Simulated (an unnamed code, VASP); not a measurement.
# Cross-check of SrB6 between VASP and the unnamed code

Aim: how closely do two programs agree when they are given the same cell, functional and k mesh? The cell is taken from a series of VASP runs on this material, whose earlier steps may have relaxed, scaled or displaced it; both programs get it as it stands. Other levels of theory on this material are compared in a session of their own.

Method: plane waves, with VASP 6.6.1 beside it; band structure at PBE, in the unnamed code.

### 1. The structure

Symmetry: Pm-3m, No. 221, cubic system. Conventional cell: a = 4.190 Å, b = 4.190 Å, c = 4.190 Å, α = 90.00°, β = 90.00°, γ = 90.00°. Nearest to Sr lie 24 B at 3.09 Å. B has 6 B at 1.73 to 2.46 Å and 4 Sr at 3.09 Å nearest. Farther neighbours are not listed.

Structure file:

```cif
data_structure
_symmetry_space_group_name_H-M 'Pm-3m'
_symmetry_Int_Tables_number 221
_cell_length_a 4.1900
_cell_length_b 4.1900
_cell_length_c 4.1900
_cell_angle_alpha 90.000
_cell_angle_beta 90.000
_cell_angle_gamma 90.000
_cell_volume 73.56
loop_
_atom_site_label
_atom_site_type_symbol
_atom_site_symmetry_multiplicity
_atom_site_Wyckoff_symbol
_atom_site_fract_x
_atom_site_fract_y
_atom_site_fract_z
_atom_site_occupancy
Sr1 Sr 1 a 0.00000 0.00000 0.00000 1
B1 B 6 f 0.50000 0.79300 0.50000 1
```

### 2. VASP: band structure, PBE

Levels along a path test the potential and the projectors away from the mesh points.

Lines of VASP's logs that name or quote its potential files are left out.

INCAR

```
SYSTEM = SrB6
PREC = Accurate
ENCUT = 370
EDIFF = 1E-06
NELM = 100
ISMEAR = 0
SIGMA = 0.03
LREAL = .FALSE.
ALGO = Normal
GGA = PE
NBANDS = 32
LORBIT = 11
LWAVE = .FALSE.
LCHARG = .FALSE.
KPAR = 4
```

POSCAR

```
SrB6
1.0
    4.1900000000      0.0000000000      0.0000000000
    0.0000000000      4.1900000000      0.0000000000
    0.0000000000      0.0000000000      4.1900000000
Sr B
1 6
Direct
    0.0000000000      0.0000000000      0.0000000000
    0.5000000000      0.7930000000      0.5000000000
    0.5000000000      0.2070000000      0.5000000000
    0.7930000000      0.5000000000      0.5000000000
    0.2070000000      0.5000000000      0.5000000000
    0.5000000000      0.5000000000      0.7930000000
    0.5000000000      0.5000000000      0.2070000000
```

KPOINTS

```
Automatic mesh
0
Gamma
6 6 6
0 0 0
```

KPOINTS_OPT

```
Line mode
8
Line-mode
Reciprocal
  0.00000000   0.00000000   0.00000000 GAMMA
  0.00000000   0.50000000   0.00000000 X

  0.00000000   0.50000000   0.00000000 X
  0.50000000   0.50000000   0.00000000 M

  0.50000000   0.50000000   0.00000000 M
  0.00000000   0.00000000   0.00000000 GAMMA

  0.00000000   0.00000000   0.00000000 GAMMA
  0.50000000   0.50000000   0.50000000 R

  0.50000000   0.50000000   0.50000000 R
  0.00000000   0.50000000   0.00000000 X

  0.50000000   0.50000000   0.00000000 M
  0.50000000   0.50000000   0.50000000 R
```

The projector-augmented-wave data sets are Sr_sv and B (PBE family, release 64).

Launch:

```sh
$ mpirun -np 4 vasp_std
```

Numbers of over 12 decimals in the logs are rounded to 6 here.

The program printed:

```text
[banner, memory and clock lines left out]
running    4 mpi-ranks, on    1 nodes
 distrk:  each k-point on    1 cores,    4 groups
 distr:  one band on    1 cores,    1 groups

 POSCAR found type information on POSCAR SrB
 POSCAR found :  2 types and       7 ions
 LDA part: xc-table for (Slater+PW92), standard interpolation
 POSCAR, INCAR and KPOINTS ok, starting setup
 FFT: planning ... GRIDC
 FFT: planning ... GRID_SOFT
 FFT: planning ... GRID
 WAVECAR not read
 entering main loop
       N       E                     dE             d eps       ncg     rms          rms(c)
DAV:   1     0.499215292481E+02    0.49922E+02   -0.10412E+04  1280   0.627E+02
DAV:   2    -0.465118039603E+02   -0.96433E+02   -0.91680E+02  1616   0.157E+02
DAV:   3    -0.499045539643E+02   -0.33928E+01   -0.33709E+01  1872   0.233E+01
DAV:   4    -0.499620658371E+02   -0.57512E-01   -0.57464E-01  1768   0.257E+00
DAV:   5    -0.499627065087E+02   -0.64067E-03   -0.64066E-03  1776   0.209E-01    0.132E+01
DAV:   6    -0.457334997658E+02    0.42292E+01   -0.28223E+00  1480   0.834E+00    0.975E+00
DAV:   7    -0.449531433971E+02    0.78036E+00   -0.21159E+00  1640   0.696E+00    0.633E+00
DAV:   8    -0.449699480822E+02   -0.16805E-01   -0.39940E-01  1480   0.273E+00    0.143E+00
DAV:   9    -0.449568256352E+02    0.13122E-01   -0.89537E-02  1424   0.132E+00    0.105E+00
DAV:  10    -0.449524898334E+02    0.43358E-02   -0.11701E-02  1440   0.480E-01    0.157E-01
DAV:  11    -0.449525094982E+02   -0.19665E-04   -0.67377E-04  1624   0.117E-01    0.859E-02
DAV:  12    -0.449524892476E+02    0.20251E-04   -0.10071E-04  1488   0.444E-02    0.263E-02
DAV:  13    -0.449524828220E+02    0.64256E-05   -0.35767E-05  1488   0.258E-02    0.673E-03
DAV:  14    -0.449524835825E+02   -0.76057E-06   -0.47666E-06  1632   0.917E-03
   1 F= -.44952484E+02 E0= -.44952483E+02  d E =-.510236E-06
 Start KPOINTS_OPT (optional k-point list driver)
k-point batch [1-20\48]
       N       E                     dE             ncg
DAV:   1    -0.114340635625E+04   -0.11363E+05     1280
DAV:   2    -0.298700897481E+04   -0.18436E+04     1608
DAV:   3    -0.305265253462E+04   -0.65644E+02     1848
DAV:   4    -0.305371813785E+04   -0.10656E+01     1752
DAV:   5    -0.305372820509E+04   -0.10067E-01     1760
DAV:   6    -0.305372846479E+04   -0.25970E-03     1688
DAV:   7    -0.305372847237E+04   -0.75728E-05     1360
DAV:   8    -0.305372847264E+04   -0.27815E-06     1080
[...]
k-point batch [41-48\48]
       N       E                     dE             ncg
DAV:   1     0.865883186849E+04   -0.69370E+04      512
DAV:   2     0.790011382603E+04   -0.75872E+03      656
DAV:   3     0.787204627669E+04   -0.28068E+02      752
DAV:   4     0.787158793312E+04   -0.45834E+00      616
DAV:   5     0.787158420588E+04   -0.37272E-02      688
DAV:   6     0.787158410766E+04   -0.98220E-04      624
DAV:   7     0.787158410401E+04   -0.36526E-05      536
DAV:   8     0.787158410387E+04   -0.13909E-06      360
```

Parts of OUTCAR (step 2):

```text
ion  position               nearest neighbor table
   1  0.000  0.000  0.000-   2 3.09   3 3.09   4 3.09   5 3.09   6 3.09   7 3.09   2 3.09   3 3.09
                             4 3.09   5 3.09   4 3.09   5 3.09   6 3.09   7 3.09   4 3.09   5 3.09
   2  0.500  0.793  0.500-   3 1.73   4 1.74   5 1.74   6 1.74   7 1.74   1 3.09   1 3.09   1 3.09
                             1 3.09
   3  0.500  0.207  0.500-   2 1.73   4 1.74   5 1.74   6 1.74   7 1.74   1 3.09   1 3.09   1 3.09
                             1 3.09
   4  0.793  0.500  0.500-   5 1.73   3 1.74   2 1.74   6 1.74   7 1.74   1 3.09   1 3.09   1 3.09
                             1 3.09
   5  0.207  0.500  0.500-   4 1.73   3 1.74   2 1.74   6 1.74   7 1.74   1 3.09   1 3.09   1 3.09
                             1 3.09
   6  0.500  0.500  0.793-   7 1.73   3 1.74   4 1.74   5 1.74   2 1.74   1 3.09   1 3.09   1 3.09
                             1 3.09
   7  0.500  0.500  0.207-   6 1.73   3 1.74   4 1.74   5 1.74   2 1.74   1 3.09   1 3.09   1 3.09
                             1 3.09

  LATTYP: Found a simple cubic cell.
 ALAT       =     4.1900000000

 Subroutine GETGRP returns: Found 48 space group operations
 (whereof 48 operations were pure point group operations)

The static configuration has the point symmetry O_h .

 Found     20 irreducible k-points:

   k-points           NKPTS =     20   k-points in BZ     NKDIM =     20   number of bands    NBANDS=     32

   dimension x,y,z NGX =    28 NGY =   28 NGZ =   28
   dimension x,y,z NGXF=    56 NGYF=   56 NGZF=   56

   ENCUT  =  370.0 eV  27.19 Ry    5.21 a.u.   6.57  6.57  6.57*2*pi/ulx,y,z

   NELECT =      28.0000    total number of electrons

 k-points in reciprocal lattice and weights: Automatic mesh
   0.00000000  0.00000000  0.00000000       0.005
   0.16666667  0.00000000  0.00000000       0.028
   0.33333333  0.00000000  0.00000000       0.028
   0.50000000  0.00000000  0.00000000       0.014
   0.16666667  0.16666667  0.00000000       0.056
   0.33333333  0.16666667  0.00000000       0.111
   0.50000000  0.16666667  0.00000000       0.056
   0.33333333  0.33333333  0.00000000       0.056
   0.50000000  0.33333333  0.00000000       0.056
[...]
0.50000000  0.50000000  0.33333333       0.028
   0.50000000  0.50000000  0.50000000       0.005

 average (electrostatic) potential at core
       1 -36.3121       2 -26.8306       3 -26.8306       4 -26.8306       5 -26.8306
       6 -26.8306       7 -26.8306

 E-fermi :   4.3697

 k-point     1 :       0.0000    0.0000    0.0000
  band No.  band energies     occupation
    ...
     10      -0.6315      2.00000
     11      -0.6315      2.00000
     12       3.9439      2.00000
     13       3.9439      2.00000
     14       3.9439      2.00000
     15       7.3863      0.00000
     16       7.3863      0.00000
     17       7.3863      0.00000
     18       8.5562      0.00000
     19       8.5562      0.00000
    ...

 k-point     2 :       0.1667    0.0000    0.0000
  band No.  band energies     occupation
    ...
     10      -0.5377      2.00000
     11       0.4338      2.00000
     12       3.3770      2.00000
     13       3.3770      2.00000
     14       4.0229      2.00000
     15       6.1320      0.00000
     16       8.0082      0.00000
     17       8.0082      0.00000
     18       8.8275      0.00000
     19      10.0527      0.00000
    ...

 k-point     3 :       0.3333    0.0000    0.0000
  band No.  band energies     occupation
    ...
     10      -0.3256      2.00000
     11       2.0439      2.00000
     12       2.5813      2.00000
     13       2.5813      2.00000
     14       4.1954      2.00000
     15       4.9169      0.00000
     16       8.2026      0.00000
     17       8.2026      0.00000
     18       9.0796      0.00000
     19       9.8240      0.00000
    ...

  Total        1.0125167      1.0125167      1.0125167     -0.0000000      0.0000000     -0.0000000
  in kB       22.0531535     22.0531535     22.0531535     -0.0000000      0.0000000     -0.0000000
  external PRESSURE =      22.0531535 kB  Pullay stress =       0.0000000 kB

  energy-cutoff  :      370.00
  volume of cell :       73.56
      direct lattice vectors                 reciprocal lattice vectors
     4.190000000  0.000000000  0.000000000     0.238663484  0.000000000  0.000000000
     0.000000000  4.190000000  0.000000000     0.000000000  0.238663484  0.000000000
     0.000000000  0.000000000  4.190000000     0.000000000  0.000000000  0.238663484

 POSITION                                       TOTAL-FORCE (eV/Angst)
 -----------------------------------------------------------------------------------
      0.00000      0.00000      0.00000         0.000000     -0.000000      0.000000
      2.09500      3.32267      2.09500         0.000000      0.958962     -0.000000
      2.09500      0.86733      2.09500        -0.000000     -0.958962      0.000000
      3.32267      2.09500      2.09500         0.958962     -0.000000      0.000000
      0.86733      2.09500      2.09500        -0.958962     -0.000000     -0.000000
      2.09500      2.09500      3.32267        -0.000000     -0.000000      0.958962
      2.09500      2.09500      0.86733         0.000000     -0.000000     -0.958962
 -----------------------------------------------------------------------------------
    total drift:                                0.000000      0.000000      0.000000

  FREE ENERGIE OF THE ION-ELECTRON SYSTEM (eV)
  ---------------------------------------------------
  free  energy   TOTEN  =       -44.9524835825 eV

  energy  without entropy=      -44.9524830723  energy(sigma->0) =      -44.95248333

 total charge
# of ion       s       p       d       tot
------------------------------------------
    1        1.997   5.778   0.210   7.985
    2        0.696   1.364   0.000   2.060
    3        0.696   1.364   0.000   2.060
    4        0.696   1.364   0.000   2.060
    5        0.696   1.364   0.000   2.060
    6        0.696   1.364   0.000   2.060
    7        0.696   1.364   0.000   2.060
--------------------------------------------------
tot          6.173  13.964   0.210  20.347

[... 3 further parts left out ...]
```

The run ends at a pressure of 2.21 GPa, with forces up to 0.96 eV/Å.

(Part 1 of 2 ends here.)

[Lines on the potential files, build, host, timing and source positions are cut from VASP's logs without a mark.]

[Logs are printed without paths, hosts, clocks, repeated set-up lines and the standing remarks that a program may print on its own settings, such as how far it seeks lower states.]

[Hosts, paths, dates, database ids (printed as entryN), source tags and the programs' standing remarks are cut or masked in the printed files.]
